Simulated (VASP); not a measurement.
# CsI: cell size against the level of theory, part 3 of 3

Which functional gives the lattice of CsI as experiment finds it, and is a dearer one worth its cost? LASPH is on for some levels and off for others; the table marks which. The start is a cell from a database of measured crystal structures.

VASP 6.6.1, plane waves and PAW; the level of theory is named at each step.

So far. Step 5 (Relaxation with r2SCAN): It ends at 49.15 Å³/atom, +3.2 % from the start, with -0.01 GPa left. The conventional cell has a = 4.615 Å. Step 6 (Relaxation with PBE + D3(BJ)): It ends at 47.62 Å³/atom, under 0.05 % from the start, with 0.00 GPa left. The conventional cell has a = 4.567 Å. Against plain PBE, the dispersion term moves a by -2.2 %.

## (7) Relaxation with r2SCAN + rVV10

This step: r2SCAN with rVV10; plane waves and PAW (Cs_sv, I) (VASP 6.6.1).

LUSE_VDW switches on a nonlocal correlation term for dispersion.

INCAR

```
SYSTEM = CsI
PREC = Accurate
ENCUT = 520
EDIFF = 1E-06
NELM = 100
ISMEAR = -1
SIGMA = 0.05
LREAL = .FALSE.
ALGO = Normal
METAGGA = R2SCAN
LUSE_VDW = .TRUE.
IVDW_NL = 2
BPARAM = 11.95
CPARAM = 0.0093
LASPH = .TRUE.
NBANDS = 14
LORBIT = 11
LWAVE = .FALSE.
LCHARG = .FALSE.
KPAR = 2
IBRION = 2
NSW = 60
ISIF = 3
EDIFFG = -0.01
```

POSCAR

```
CsI
1.0
    4.5667000000      0.0000000000      0.0000000000
    0.0000000000      4.5667000000      0.0000000000
    0.0000000000      0.0000000000      4.5667000000
Cs I
1 1
Direct
    0.0000000000      0.0000000000      0.0000000000
    0.5000000000      0.5000000000      0.5000000000
```

KPOINTS

```
Automatic mesh
0
Gamma
5 5 5
0 0 0
```

The projector-augmented-wave data sets are Cs_sv and I (PBE family, release 64).

On the command line:

```bash
> mpirun -np 2 vasp_std
```

The program printed:

```text
[banner, memory and clock lines left out]
running    2 mpi-ranks, on    1 nodes
[...]
|                                                                             |
|               ----> ADVICE to this user running VASP <----                  |
|                                                                             |
|     You have switched on vdW-DFT.                                           |
|     This routine was written and supplied by Jiri Klimes. We recommend      |
|     that you carefully read and cite the following publications:            |
|       J. Klimes, D.R. Bowler, A. Michelides                                 |
|          J. Phys.: Cond Matt. 22 022201 (2010)                              |
|       J. Klimes, D.R. Bowler, A. Michelides                                 |
|          Phys. Rev. B. 83, 195131 (2011)                                    |
|     and references therein.                                                 |
|                                                                             |

[...]
DAV:   9    -0.525068328182E+02   -0.19729E-02   -0.32112E-03   280   0.501E-01    0.985E-02
Total rVV10 correction in eV:      0.6129689    22.9588996
Total rVV10 correction in eV:      0.6129689    22.9588996
DAV:  10    -0.525064131347E+02    0.41968E-03   -0.14747E-03   334   0.215E-01    0.628E-02
Total rVV10 correction in eV:      0.6134711    22.9588996
Total rVV10 correction in eV:      0.6134711    22.9588996
DAV:  11    -0.525065239573E+02   -0.11082E-03   -0.22755E-04   298   0.128E-01    0.194E-02
Total rVV10 correction in eV:      0.6134313    22.9588996
Total rVV10 correction in eV:      0.6134313    22.9588996
DAV:  12    -0.525065234631E+02    0.49422E-06   -0.30299E-06   376   0.131E-02
Total rVV10 correction in eV:      0.6134635    22.9588996
Total rVV10 correction in eV:      0.6134635    22.9588996
Total rVV10 correction in eV:      0.6134524    22.9588996
Total rVV10 correction in eV:      0.6134524    22.9588996
   1 F= -.52506523E+02 E0= -.52506523E+02  d E =-.525065E+02
[... from here on, the cycles between the ionic steps are left out ...]
   2 F= -.52507013E+02 E0= -.52507013E+02  d E =-.489400E-03
   3 F= -.52507061E+02 E0= -.52507061E+02  d E =-.537513E-03
   4 F= -.52507116E+02 E0= -.52507116E+02  d E =-.592240E-03
[...]
reached required accuracy - stopping structural energy minimisation
```

Wall time 3.7 min (2 MPI ranks of Intel Xeon Platinum 8488C (Sapphire Rapids), shared host); peak memory 0.78 GiB; 7.2 min of CPU time.

Parts of OUTCAR (step 7):

```text
  Total       -0.0063786     -0.0063786     -0.0063786      0.0000000      0.0000000      0.0000000
  in kB       -0.1084425     -0.1084425     -0.1084425      0.0000000      0.0000000      0.0000000
  external PRESSURE =      -0.1084425 kB  Pullay stress =       0.0000000 kB

 POSITION                                       TOTAL-FORCE (eV/Angst)
 -----------------------------------------------------------------------------------
      0.00000      0.00000      0.00000        -0.000000      0.000000      0.000000
      2.27535      2.27535      2.27535         0.000000      0.000000      0.000000
 -----------------------------------------------------------------------------------
    total drift:                                0.000000      0.000000      0.000000

  FREE ENERGIE OF THE ION-ELECTRON SYSTEM (eV)
  ---------------------------------------------------
  free  energy   TOTEN  =       -52.5071157027 eV

  energy  without entropy=      -52.5071157027  energy(sigma->0) =      -52.50711570

[... 2 parts as in an earlier step ...]

[... 2 further parts left out ...]
[key lines of the parts left out:]
E-fermi :   1.7035
```

It ends at 47.12 Å³/atom, -1.0 % from the start, with -0.01 GPa left. The conventional cell has a = 4.551 Å. Against plain r2SCAN, the dispersion term moves a by -1.4 %.

## (8) Relaxation with RPBE

This step: RPBE; plane waves and PAW (Cs_sv, I) (VASP 6.6.1).

RPBE by itself binds more weakly than PBE and expands cells.

Edit INCAR of step 7 so:

```diff
@@ -9,8 +9,3 @@
 ALGO = Normal
-METAGGA = R2SCAN
-LUSE_VDW = .TRUE.
-IVDW_NL = 2
-BPARAM = 11.95
-CPARAM = 0.0093
-LASPH = .TRUE.
+GGA = RP
 NBANDS = 14
```

POSCAR is that of step 7.

KPOINTS is that of step 7.

On the command line:

```bash
> mpirun -np 2 vasp_std
```

The program printed:

```text
[... set-up lines as in an earlier step ...]
 entering main loop
       N       E                     dE             d eps       ncg     rms          rms(c)
DAV:   1     0.891102712174E+02    0.89110E+02   -0.64023E+03   280   0.962E+02
DAV:   2     0.309172112121E+01   -0.86019E+02   -0.79557E+02   390   0.151E+02
DAV:   3    -0.497444752551E+01   -0.80662E+01   -0.80403E+01   352   0.514E+01
DAV:   4    -0.508880176453E+01   -0.11435E+00   -0.11434E+00   356   0.752E+00
[...]
DAV:  11    -0.497048591058E+01    0.69836E-05   -0.30696E-05   340   0.281E-02    0.692E-03
DAV:  12    -0.497049175977E+01   -0.58492E-05   -0.15088E-05   304   0.320E-02    0.759E-03
DAV:  13    -0.497049168573E+01    0.74046E-07   -0.67330E-07   260   0.501E-03
   1 F= -.49704917E+01 E0= -.49704917E+01  d E =-.497049E+01
[...]
2 F= -.50504280E+01 E0= -.50504280E+01  d E =-.799363E-01
[...]
3 F= -.50788482E+01 E0= -.50788482E+01  d E =-.108356E+00
[...]
4 F= -.50805481E+01 E0= -.50805481E+01  d E =-.110056E+00
[...]
5 F= -.50805872E+01 E0= -.50805872E+01  d E =-.110096E+00
[...]
reached required accuracy - stopping structural energy minimisation
```

Run time: 41 s. Hardware: 2 MPI ranks; peak memory 0.4 GiB.

Parts of OUTCAR (step 8):

```text
  Total       -0.0033084     -0.0033084     -0.0033084     -0.0000000      0.0000000     -0.0000000
  in kB       -0.0457942     -0.0457942     -0.0457942     -0.0000000      0.0000000     -0.0000000
  external PRESSURE =      -0.0457942 kB  Pullay stress =       0.0000000 kB

 POSITION                                       TOTAL-FORCE (eV/Angst)
 -----------------------------------------------------------------------------------
      0.00000      0.00000      0.00000        -0.000000      0.000000      0.000000
      2.43674      2.43674      2.43674         0.000000      0.000000      0.000000
 -----------------------------------------------------------------------------------
    total drift:                               -0.000000      0.000000      0.000000

  FREE ENERGIE OF THE ION-ELECTRON SYSTEM (eV)
  ---------------------------------------------------
  free  energy   TOTEN  =        -5.0805872246 eV

  energy  without entropy=       -5.0805872245  energy(sigma->0) =       -5.08058722

[... 2 parts as in an earlier step ...]

[... 2 further parts left out ...]
[key lines of the parts left out:]
E-fermi :   1.0412
```

It ends at 57.87 Å³/atom, +21.5 % from the start, with 0.00 GPa left. The conventional cell has a = 4.873 Å. That is far more than a functional's usual error.

## (9) Relaxation with rev-vdW-DF2

This step: rev-vdW-DF2; plane waves and PAW (Cs_sv, I) (VASP 6.6.1).

rev-vdW-DF2 revises the exchange of vdW-DF2 for solids.

Edit INCAR of step 8 so:

```diff
@@ -9,3 +9,9 @@
 ALGO = Normal
-GGA = RP
+GGA = MK
+AGGAC = 0
+LUSE_VDW = .TRUE.
+PARAM1 = 0.1234
+PARAM2 = 0.711357
+ZAB_VDW = -1.8867
+LASPH = .TRUE.
 NBANDS = 14
```

POSCAR is that of step 8.

KPOINTS is that of step 8.

On the command line:

```bash
> mpirun -np 2 vasp_std
```

The program printed:

```text
[banner, memory and clock lines left out]
running    2 mpi-ranks, on    1 nodes
[...]
[... a notice as in an earlier step ...]

 [... a notice as in an earlier step ...]

 LDA part: xc-table for (Slater+PW92), standard interpolation
 POSCAR, INCAR and KPOINTS ok, starting setup
[...]
entering main loop
       N       E                     dE             d eps       ncg     rms          rms(c)
DAV:   1     0.919317507865E+02    0.91932E+02   -0.63915E+03   280   0.962E+02
DAV:   2     0.674441994107E+01   -0.85187E+02   -0.78687E+02   390   0.150E+02
DAV:   3    -0.132637718330E+01   -0.80708E+01   -0.80448E+01   358   0.514E+01
DAV:   4    -0.144049242601E+01   -0.11412E+00   -0.11410E+00   342   0.750E+00
[...]
DAV:  10    -0.128873113438E+01   -0.44273E-04   -0.13579E-04   310   0.630E-02    0.341E-02
DAV:  11    -0.128872397312E+01    0.71613E-05   -0.38820E-05   352   0.298E-02    0.736E-03
DAV:  12    -0.128872417820E+01   -0.20508E-06   -0.29096E-06   286   0.112E-02
[...]
DAV:   7    -0.128954247191E+01   -0.59594E-05   -0.24907E-06   280   0.932E-03    0.750E-02
DAV:   8    -0.128953905601E+01    0.34159E-05   -0.45216E-07   140   0.476E-03    0.247E-02
DAV:   9    -0.128953814943E+01    0.90658E-06   -0.14617E-07   140   0.236E-03
   2 F= -.12895381E+01 E0= -.12895381E+01  d E =-.813971E-03
 trial-energy change:   -0.000814  1 .order   -0.000802   -0.001084   -0.000519
 step:   1.7479(harm=  1.9192)  dis= 0.00000  next Energy=    -1.289737 (dE=-0.101E-02)
[...]
N       E                     dE             d eps       ncg     rms          rms(c)
DAV:   1    -0.129367369602E+01   -0.41346E-02   -0.66804E-02   292   0.134E+00    0.273E-01
DAV:   2    -0.129059854259E+01    0.30752E-02   -0.38237E-03   280   0.326E-01    0.122E-01
DAV:   3    -0.128976297413E+01    0.83557E-03   -0.25269E-03   292   0.251E-01    0.646E-02
DAV:   4    -0.128976139700E+01    0.15771E-05   -0.31354E-05   292   0.339E-02    0.633E-02
DAV:   5    -0.128975553788E+01    0.58591E-05   -0.20081E-05   340   0.249E-02    0.205E-02
DAV:   6    -0.128975514442E+01    0.39346E-06   -0.39540E-06   280   0.103E-02
   3 F= -.12897551E+01 E0= -.12897551E+01  d E =-.103097E-02
[...]
reached required accuracy - stopping structural energy minimisation
```

Elapsed: 2.8 min, on 2 MPI ranks; peak memory 0.91 GiB; 5.4 min of CPU time.

Parts of OUTCAR (step 9):

```text
  Total       -0.0063792     -0.0063792     -0.0063792      0.0000000      0.0000000      0.0000000
  in kB       -0.1089957     -0.1089957     -0.1089957      0.0000000      0.0000000      0.0000000
  external PRESSURE =      -0.1089957 kB  Pullay stress =       0.0000000 kB

 POSITION                                       TOTAL-FORCE (eV/Angst)
 -----------------------------------------------------------------------------------
      0.00000      0.00000      0.00000         0.000000     -0.000000      0.000000
      2.27157      2.27157      2.27157        -0.000000      0.000000      0.000000
 -----------------------------------------------------------------------------------
    total drift:                               -0.000000      0.000000      0.000000

  FREE ENERGIE OF THE ION-ELECTRON SYSTEM (eV)
  ---------------------------------------------------
  free  energy   TOTEN  =        -1.2897551444 eV

  energy  without entropy=       -1.2897551443  energy(sigma->0) =       -1.28975514

[... 2 parts as in an earlier step ...]

[... 2 further parts left out ...]
[key lines of the parts left out:]
E-fermi :   1.8862
```

It ends at 46.89 Å³/atom, -1.5 % from the start, with -0.01 GPa left. The conventional cell has a = 4.543 Å.

## (10) The cells as a table

This step: relaxed cells at several levels; plane waves and PAW (VASP 6.6.1).

Derived from the runs above.

Lengths are those of the conventional cell; cost is the wall time of each run, as given at its step, times its ranks, without the set-up around it; LASPH differs between rows, which moves results and costs too. Results by level, by row:

| level | volume (Å³/atom) | change from the start (%) | a (Å) | cost (core minutes) | LASPH |
| --- | --- | --- | --- | --- | --- |
| LDA | 42.88 | -9.9 | 4.41 | 0.8 | off |
| PBEsol | 46.03 | -3.3 | 4.515 | 0.7 | off |
| PBE | 50.98 | 7.1 | 4.672 | 1.03 | off |
| r2SCAN | 49.15 | 3.2 | 4.615 | 2.3 | on |
| PBE + D3(BJ) | 47.62 | 0 | 4.567 | 0.407 | off |
| r2SCAN + rVV10 | 47.12 | -1 | 4.551 | 7.37 | on |
| RPBE | 57.87 | 21.5 | 4.873 | 1.37 | off |
| rev-vdW-DF2 | 46.89 | -1.5 | 4.543 | 5.57 | on |

## (11) What came out

| Quantity | Value |
| --- | --- |
| volume, LDA | 42.88 Å³/atom |
| volume, PBEsol | 46.03 Å³/atom |
| volume, PBE | 50.98 Å³/atom |
| volume, r2SCAN | 49.15 Å³/atom |
| volume, PBE + D3(BJ) | 47.62 Å³/atom |
| volume, r2SCAN + rVV10 | 47.12 Å³/atom |
| volume, RPBE | 57.87 Å³/atom |
| volume, rev-vdW-DF2 | 46.89 Å³/atom |

What this shows: For CsI the levels give volumes between 42.88 Å³/atom (LDA) and 57.87 Å³/atom (RPBE), a spread of 35.0 %, while the cost of the finished runs spans a factor of 18. Against the volume of the start, a cell from experiment, PBE + D3(BJ) comes nearest (under 0.05 %) and RPBE lies farthest (+21.5 %); thermal expansion is in that cell alone. Within 2 % of it: PBE + D3(BJ), r2SCAN + rVV10 and rev-vdW-DF2. The costs hold the number of ionic steps as well as the price of the functional. Adding D3(BJ) to PBE changes the volume by -6.6 % (a by -2.2 %). Adding rVV10 to r2SCAN changes the volume by -4.1 % (a by -1.4 %). Within 0.02 Å all end in space group Pm-3m; the runs can't lower the symmetry of the start. LASPH is on for some levels and off for others, so differences between them are not the functional's alone. Each is a single relaxation on the plane waves of the start cell, so larger changes of volume carry a basis-set error that was not tested here. Zero-point and thermal expansion are not included.

[Lines on the potential files, build, host, timing and source positions are cut from VASP's logs without a mark.]

[Logs are printed without paths, hosts, clocks, repeated set-up lines and the standing remarks that a program may print on its own settings, such as how far it seeks lower states.]

[Hosts, paths, dates, database ids (printed as entryN), source tags and the programs' standing remarks are cut or masked in the printed files.]

[A measured line is paired with the nearest computed mode of its activity, which favours agreement.]

[In band tables of VASP the shares of atoms and orbitals are scaled to a sum of 1 inside the atoms' spheres.]
